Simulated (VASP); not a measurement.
# Which native defect does NbSi2 form most easily?, part 2 of 3

Which native defect is cheapest in NbSi2, and how does that change with the growth condition? The start is a cell from a database of measured crystal structures.

VASP 6.6.1, plane waves and PAW; the level of theory is named at each step.

So far, formation energy of the neutral defect (eV): step 7 (this defect's formation energies, 35 atoms, defect vacancy …) 4.00.

## 8. The defect cell, 35 atoms, defect Si vacancy

This step: LDA; plane waves and PAW (Nb_pv, Si) (VASP 6.6.1).

System of this step: Nb12Si23. The cell holds 35 atoms: 12 Nb and 23 Si. Cell: a = 10.521 Å, b = 10.521 Å, c = 8.099 Å, α = 120.3°, β = 120.3°, γ = 102.9°. It derives from NbSi2. Nearest the centre at fractional (0.163, 0.243, 0.239): Si32 at 2.55 Å, Si19 at 2.55 Å, Nb6 at 2.60 Å, Nb9 at 2.60 Å, Si25 at 2.62 Å, Nb3 at 2.71 Å, Nb1 at 2.71 Å, Nb4 at 2.80 Å.

Contents of INCAR:

```
SYSTEM = Nb12Si23
PREC = Normal
ENCUT = 300
EDIFF = 1E-05
NELM = 120
ISMEAR = 1
SIGMA = 0.2
LREAL = Auto
ALGO = Fast
GGA = CA
NBANDS = 136
LASPH = .TRUE.
LORBIT = 11
LWAVE = .FALSE.
LCHARG = .TRUE.
KPAR = 4
NCORE = 2
IBRION = 2
NSW = 50
ISIF = 2
EDIFFG = -0.03
POTIM = 0.4
MAXMIX = 40
ISYM = 2
```

Contents of POSCAR:

```
Nb12Si23
1.0
   -7.1237943943      4.1129246112      6.5598623299
    7.1237943943     -4.1129246112      6.5598623299
    2.3745981315      4.1129246112     -6.5598623299
Nb Si
12 23
Direct
    0.3333333300      0.0833333300      0.2500000000
    0.8333333300      0.5833333300      0.2500000000
    0.8333333300      0.0833333300      0.7500000000
    0.3333333300      0.5833333300      0.7500000000
    0.6666666700      0.6666666700      0.5000000000
    0.1666666700      0.1666666700      0.5000000000
    0.1666666700      0.6666666700      0.0000000000
    0.6666666700      0.1666666700      0.0000000000
    0.2500000000      0.5000000000      0.2500000000
    0.7500000000      0.0000000000      0.2500000000
    0.7500000000      0.5000000000      0.7500000000
    0.2500000000      0.0000000000      0.7500000000
    0.6630141400      0.7426949500      0.2390424200
    0.6630141400      0.2426949500      0.7390424200
    0.1630141400      0.7426949500      0.7390424200
    0.8369858600      0.4963474700      0.5000000000
    0.3369858600      0.9963474700      0.5000000000
    0.3369858600      0.4963474700      0.0000000000
    0.8369858600      0.9963474700      0.0000000000
    0.5906383900      0.6703191900      0.7609575800
    0.0906383900      0.1703191900      0.7609575800
    0.0906383900      0.6703191900      0.2609575800
    0.5906383900      0.1703191900      0.2609575800
    0.5036525300      0.4239717200      0.7609575800
    0.0036525300      0.9239717200      0.7609575800
    0.0036525300      0.4239717200      0.2609575800
    0.5036525300      0.9239717200      0.2609575800
    0.4963474700      0.8369858600      0.5000000000
    0.9963474700      0.3369858600      0.5000000000
    0.9963474700      0.8369858600      0.0000000000
    0.4963474700      0.3369858600      0.0000000000
    0.4093616100      0.3296808100      0.2390424200
    0.9093616100      0.8296808100      0.2390424200
    0.9093616100      0.3296808100      0.7390424200
    0.4093616100      0.8296808100      0.7390424200
```

Contents of KPOINTS:

```
Automatic mesh
0
Gamma
5 5 5
0 0 0
```

Potentials, in the order of the species: Nb_pv and Si (LDA family, release 64).

The run is started by

```console
$ mpirun -np 8 vasp_std
```

The job ended after 15 min (8 MPI ranks of Intel Xeon 6975P-C (Granite Rapids), shared host; peak memory 5.1 GiB).

Step by step:

```csv
step,energy less that of the first step (eV),largest force (eV/Å)
1,0.0000,0.7875
2,-0.1081,0.5423
3,-0.1702,0.3054
4,-0.2120,0.1462
5,-0.2188,0.1307
6,-0.2286,0.0779
7,-0.2303,0.0733
8,-0.2325,0.0383
9,-0.2328,0.0437
10,-0.2335,0.0223
```

The atoms that moved most (Å):

| atom | dx | dy | dz | length |
| --- | --- | --- | --- | --- |
| Si24 | -0.010 | -0.130 | 0.018 | 0.132 |
| Si26 | -0.117 | 0.056 | -0.018 | 0.131 |
| Si29 | -0.068 | 0.022 | 0.020 | 0.074 |
| Nb4 | 0.062 | 0.033 | 0.003 | 0.070 |
| Si25 | 0.053 | 0.030 | 0.004 | 0.061 |
| Si32 | 0.038 | -0.001 | -0.046 | 0.060 |
| Si19 | 0.010 | 0.040 | 0.042 | 0.059 |
| Si20 | 0.008 | -0.057 | 0.002 | 0.058 |

The relaxed structure:

```cif
data_structure
_symmetry_space_group_name_H-M 'P 1'
_symmetry_Int_Tables_number 1
_cell_length_a 10.5212
_cell_length_b 10.5212
_cell_length_c 8.0986
_cell_angle_alpha 120.333
_cell_angle_beta 120.333
_cell_angle_gamma 102.857
_cell_volume 512.54
loop_
_atom_site_label
_atom_site_type_symbol
_atom_site_fract_x
_atom_site_fract_y
_atom_site_fract_z
_atom_site_occupancy
Nb1 Nb 0.33721 0.08471 0.25411 1
Nb2 Nb 0.83364 0.58382 0.25134 1
Nb3 Nb 0.82998 0.08333 0.74721 1
Nb4 Nb 0.33758 0.59213 0.76253 1
Nb5 Nb 0.66790 0.66573 0.49926 1
Nb6 Nb 0.16519 0.16193 0.50095 1
Nb7 Nb 0.16827 0.66616 0.00100 1
Nb8 Nb 0.66708 0.16625 0.00000 1
Nb9 Nb 0.24953 0.50049 0.24589 1
Nb10 Nb 0.74795 0.99838 0.24873 1
Nb11 Nb 0.74978 0.50117 0.74812 1
Nb12 Nb 0.24706 0.99838 0.74492 1
Si13 Si 0.66397 0.74198 0.23963 1
Si14 Si 0.66536 0.24770 0.74543 1
Si15 Si 0.16206 0.74361 0.73912 1
Si16 Si 0.83830 0.49620 0.49963 1
Si17 Si 0.33651 0.99555 0.49880 1
Si18 Si 0.33760 0.49627 0.99998 1
Si19 Si 0.84504 0.00306 0.00842 1
Si20 Si 0.58383 0.66782 0.75130 1
Si21 Si 0.08805 0.16892 0.76312 1
Si22 Si 0.08977 0.66749 0.25990 1
Si23 Si 0.58936 0.17146 0.25876 1
Si24 Si 0.48918 0.41638 0.73621 1
Si25 Si 0.00760 0.93167 0.77203 1
Si26 Si 0.00912 0.41371 0.25886 1
Si27 Si 0.50522 0.92778 0.26703 1
Si28 Si 0.49830 0.83497 0.50217 1
Si29 Si 0.00057 0.33271 0.49690 1
Si30 Si 0.99990 0.84376 0.00344 1
Si31 Si 0.49614 0.33729 0.00187 1
Si32 Si 0.40567 0.33007 0.24277 1
Si33 Si 0.90655 0.82671 0.23567 1
Si34 Si 0.90877 0.32966 0.73693 1
Si35 Si 0.40893 0.83004 0.73889 1
```

Numbers from this step:

```
electronic cycles       : 93
electrons               : 224
free energy (TOTEN)     : -290.8425 eV
energy at zero smearing : -290.8454 eV
Fermi energy            : 8.497 eV
```

Valence density in the ab plane at fractional z = 0.239, through the centre, with atoms of Nb and Si within 0.45 Å of it. It is the smooth field of the valence electrons, not physical close to the nuclei.

Values in e/Å³, 13 rows by 16 columns, each cell a mean:
```
0.3 0.3 0.3 0.3 0.3 0.3 0.4 0.3 0.3 0.4 0.7 2.7 2.4 0.5 0.3 0.3
0.3 0.2 0.2 0.3 0.3 0.3 0.4 0.3 0.3 0.3 0.3 0.5 0.4 0.4 0.3 0.4
0.2 0.2 0.2 0.3 0.4 0.3 0.3 0.3 0.2 0.3 0.3 0.4 0.4 0.4 0.2 0.3
0.3 0.3 0.4 0.3 0.3 0.3 0.2 0.2 0.2 0.4 0.1 0.3 0.4 0.4 0.4 0.3
0.4 0.1 0.4 0.3 0.3 0.3 0.3 0.3 0.3 0.4 0.4 0.3 0.8 1.9 1.0 0.4
0.4 0.4 0.4 1.1 1.7 0.6 0.3 0.3 0.3 0.3 0.2 0.4 2.3 3.9 1.6 0.3
0.4 0.4 0.7 3.2 3.5 0.9 0.2 0.2 0.3 0.3 0.3 0.3 0.8 1.0 0.4 0.3
0.1 0.4 0.4 1.1 0.9 0.4 0.4 0.4 0.3 0.3 0.3 0.3 0.3 0.2 0.3 0.3
0.3 0.2 0.1 0.1 0.2 0.4 0.1 0.3 0.2 0.2 0.2 0.3 0.3 0.3 0.4 0.4
0.1 0.1 0.0 0.1 0.2 0.4 0.4 0.3 0.2 0.3 0.3 0.3 0.3 0.3 0.3 0.2
0.2 0.1 0.1 0.1 0.2 0.6 0.5 0.3 0.4 0.1 0.4 0.3 0.2 0.3 0.3 0.2
0.3 0.2 0.1 0.2 1.7 3.5 1.7 0.4 0.4 0.3 0.4 0.4 0.5 0.3 0.3 0.3
0.3 0.3 0.3 0.4 1.7 2.7 0.9 0.4 0.4 0.3 0.5 2.4 3.1 0.8 0.3 0.3
```
Columns run along a (10.5 Å), rows up along b (10.5 Å). Atoms in or near the plane, at fractional coordinates: Nb at (0.34, 0.08), Nb at (0.83, 0.58), Nb at (0.25, 0.50), Nb at (0.75, 0.00), Si at (0.66, 0.74), Si at (0.09, 0.67), Si at (0.59, 0.17), Si at (0.01, 0.41), Si at (0.51, 0.93), Si at (0.41, 0.33), Si at (0.91, 0.83).

The run ended after 10 ionic steps, 0.234 eV below its first step, once the forces on the free atoms met EDIFFG = -0.03.

The 10 first neighbours (Nb and Si) lie 2.68 Å from the site on average (2.55 to 2.80) in the perfect crystal and 2.65 Å on average after the relaxation (-0.9 %, spread from 2.49 to 2.87 Å).

## 9. Energies of this defect, 35 atoms, defect vacancy, element Si

This step: point defect, LDA; plane waves and PAW (VASP 6.6.1).

This step runs nothing: it gathers the runs above.

Numbers from this step:

```
formation energy of the neutral defect : 2.849 eV
```

Formation energy:

```
formation energy (eV)  largest move (Å)
                2.849            0.1317
```

The formation energy is the energy of the relaxed defect cell less that of the perfect cell, with each removed atom booked to its reference and each added atom taken from it.

References, in eV an atom: Nb -11.136 (crystal Im-3m) and Si -5.958 (crystal Fd-3m). They were run at the supercell's cutoff and functional, without U, and count each element from its own phase.

## 10. The defect cell, 36 atoms, defect Nb on the Si site

This step: LDA; plane waves and PAW (Nb_pv, Si) (VASP 6.6.1).

System of this step: Nb13Si23. The cell holds 36 atoms: 13 Nb and 23 Si. Cell: a = 10.521 Å, b = 10.521 Å, c = 8.099 Å, α = 120.3°, β = 120.3°, γ = 102.9°. It derives from NbSi2. Nearest the centre at fractional (0.163, 0.243, 0.239): Nb13 at 0.00 Å, Si33 at 2.55 Å, Si20 at 2.55 Å, Nb6 at 2.60 Å, Nb9 at 2.60 Å, Si26 at 2.62 Å, Nb3 at 2.71 Å, Nb1 at 2.71 Å.

Edit INCAR of step 8 so:

```diff
@@ -1,2 +1,2 @@
-SYSTEM = Nb12Si23
+SYSTEM = Nb13Si23
 PREC = Normal
@@ -10,3 +10,3 @@
 GGA = CA
-NBANDS = 136
+NBANDS = 144
 LASPH = .TRUE.
```

Edit POSCAR of step 8 so:

```diff
@@ -1,2 +1,2 @@
-Nb12Si23
+Nb13Si23
 1.0
@@ -6,3 +6,3 @@
 Nb Si
-12 23
+13 23
 Direct
@@ -20,2 +20,3 @@
     0.2500000000      0.0000000000      0.7500000000
+    0.1630141400      0.2426949500      0.2390424200
     0.6630141400      0.7426949500      0.2390424200
```

KPOINTS is that of step 8.

The run is started by

```console
$ mpirun -np 8 vasp_std
```

The job ended after 14 min (8 MPI ranks; peak memory 5.2 GiB).

Relaxation path:

```
step  energy less that of the first step (eV)  largest force (eV/Å)
   1                                   0.0000                2.0309
   2                                  -0.3430                0.5999
   3                                  -0.3607                0.7634
   4                                  -0.4170                0.3800
   5                                  -0.4354                0.1770
   6                                  -0.4467                0.0777
   7                                  -0.4494                0.0853
   8                                  -0.4521                0.0282
```

The atoms that moved most (Å):

```
atom      dx      dy      dz  length
 Nb6  -0.008   0.044  -0.120   0.128
 Nb9   0.035  -0.020   0.099   0.107
Nb13   0.072   0.043  -0.003   0.084
Si22   0.038   0.026  -0.065   0.080
Si33  -0.030   0.038   0.053   0.071
Si20   0.019  -0.032  -0.060   0.070
Si26  -0.049  -0.022   0.002   0.054
Si21  -0.027  -0.046  -0.007   0.054
```

The relaxed structure:

```
Nb Si
1.0
    -7.12379    4.11292    6.55986
     7.12379   -4.11292    6.55986
     2.37460    4.11292   -6.55986
Nb Si
13 23
Direct
  0.33831 0.08477 0.25083
  0.83275 0.58164 0.24844
  0.82681 0.07899 0.74509
  0.33513 0.58726 0.75496
  0.66798 0.66836 0.49982
  0.16280 0.15933 0.50711
  0.16624 0.66776 0.99961
  0.66599 0.16733 0.99984
  0.25513 0.51004 0.25006
  0.75027 0.99953 0.25372
  0.75143 0.50110 0.75024
  0.24918 0.99919 0.74841
  0.16803 0.25264 0.25448
  0.66222 0.74065 0.23646
  0.66425 0.24462 0.74088
  0.16231 0.74191 0.73725
  0.83898 0.49686 0.50168
  0.33696 0.99727 0.49968
  0.33887 0.49625 0.99879
  0.82857 0.99183 0.99621
  0.58452 0.66416 0.74972
  0.08894 0.17103 0.76980
  0.09099 0.67115 0.26120
  0.59432 0.17197 0.26259
  0.49896 0.41922 0.75476
  0.00109 0.91758 0.75171
  0.00572 0.42334 0.25935
  0.50315 0.92386 0.26068
  0.49641 0.83975 0.50128
  0.99669 0.33196 0.49536
  0.99873 0.84243 0.00399
  0.49662 0.33670 0.99962
  0.41796 0.33287 0.24282
  0.90365 0.82369 0.23282
  0.91052 0.33125 0.74125
  0.40955 0.83172 0.73950
```

The run ended after 8 ionic steps, 0.452 eV below its first step, once the forces on the free atoms met EDIFFG = -0.03.

The 10 first neighbours (Nb and Si) lie 2.68 Å from the site on average (2.55 to 2.80) in the perfect crystal and 2.72 Å on average after the relaxation (+1.7 %, spread from 2.64 to 2.78 Å).

## 11. Energies of this defect, 36 atoms, defect substitution, element Si

This step: point defect, LDA; plane waves and PAW (VASP 6.6.1).

No new run; the numbers come from the runs before.

Formation energy:

```
formation energy (eV)  largest move (Å)
                2.307             0.128
```

E_f is E(defect cell) less E(perfect cell), corrected for the atoms exchanged with their references.

References, in eV an atom: Nb -11.136 (crystal Im-3m) and Si -5.958 (crystal Fd-3m). They were run at the supercell's cutoff and functional, without U, and count each element from its own phase.

## 12. Relaxing the defect, 36 atoms, defect Si on the Nb site

This step: LDA; plane waves and PAW (Si, Nb_pv) (VASP 6.6.1).

System of this step: Nb11Si25. The cell holds 36 atoms: 25 Si and 11 Nb. Its edges and angles: a = 10.521 Å, b = 10.521 Å, c = 8.099 Å, α = 120.3°, β = 120.3°, γ = 102.9°. It derives from NbSi2. Nearest the centre at fractional (0.333, 0.083, 0.250): Si1 at 0.00 Å, Si7 at 2.60 Å, Si20 at 2.60 Å, Si22 at 2.60 Å, Si13 at 2.60 Å, Si4 at 2.71 Å, Si15 at 2.71 Å, Si17 at 2.71 Å.

Edit INCAR of step 10 so:

```diff
@@ -1,2 +1,2 @@
-SYSTEM = Nb13Si23
+SYSTEM = Nb11Si25
 PREC = Normal
@@ -10,3 +10,3 @@
 GGA = CA
-NBANDS = 144
+NBANDS = 136
 LASPH = .TRUE.
```

Edit POSCAR of step 10 so:

```diff
@@ -1,2 +1,2 @@
-Nb13Si23
+Nb11Si25
 1.0
@@ -5,17 +5,6 @@
     2.3745981315      4.1129246112     -6.5598623299
-Nb Si
-13 23
+Si Nb
+25 11
 Direct
     0.3333333300      0.0833333300      0.2500000000
-    0.8333333300      0.5833333300      0.2500000000
-    0.8333333300      0.0833333300      0.7500000000
-    0.3333333300      0.5833333300      0.7500000000
-    0.6666666700      0.6666666700      0.5000000000
-    0.1666666700      0.1666666700      0.5000000000
-    0.1666666700      0.6666666700      0.0000000000
-    0.6666666700      0.1666666700      0.0000000000
-    0.2500000000      0.5000000000      0.2500000000
-    0.7500000000      0.0000000000      0.2500000000
-    0.7500000000      0.5000000000      0.7500000000
-    0.2500000000      0.0000000000      0.7500000000
     0.1630141400      0.2426949500      0.2390424200
@@ -44 +33,12 @@
     0.4093616100      0.8296808100      0.7390424200
+    0.8333333300      0.5833333300      0.2500000000
+    0.8333333300      0.0833333300      0.7500000000
+    0.3333333300      0.5833333300      0.7500000000
+    0.6666666700      0.6666666700      0.5000000000
+    0.1666666700      0.1666666700      0.5000000000
+    0.1666666700      0.6666666700      0.0000000000
+    0.6666666700      0.1666666700      0.0000000000
+    0.2500000000      0.5000000000      0.2500000000
+    0.7500000000      0.0000000000      0.2500000000
+    0.7500000000      0.5000000000      0.7500000000
+    0.2500000000      0.0000000000      0.7500000000
```

KPOINTS is that of step 10.

Potentials, in the order of the species: Si and Nb_pv (LDA family, release 64).

The run is started by

```console
$ mpirun -np 8 vasp_std
```

Elapsed: 8 min, on 8 MPI ranks; peak memory 3.7 GiB.

(Continued in part 3 of 3.)

[Lines on the potential files, build, host, timing and source positions are cut from VASP's logs without a mark.]

[Logs are printed without paths, hosts, clocks, repeated set-up lines and the standing remarks that a program may print on its own settings, such as how far it seeks lower states.]

[Hosts, paths, dates, database ids (printed as entryN), source tags and the programs' standing remarks are cut or masked in the printed files.]

[Runs that stopped without an error message from VASP are left out.]

[In band tables of VASP the shares of atoms and orbitals are scaled to a sum of 1 inside the atoms' spheres.]
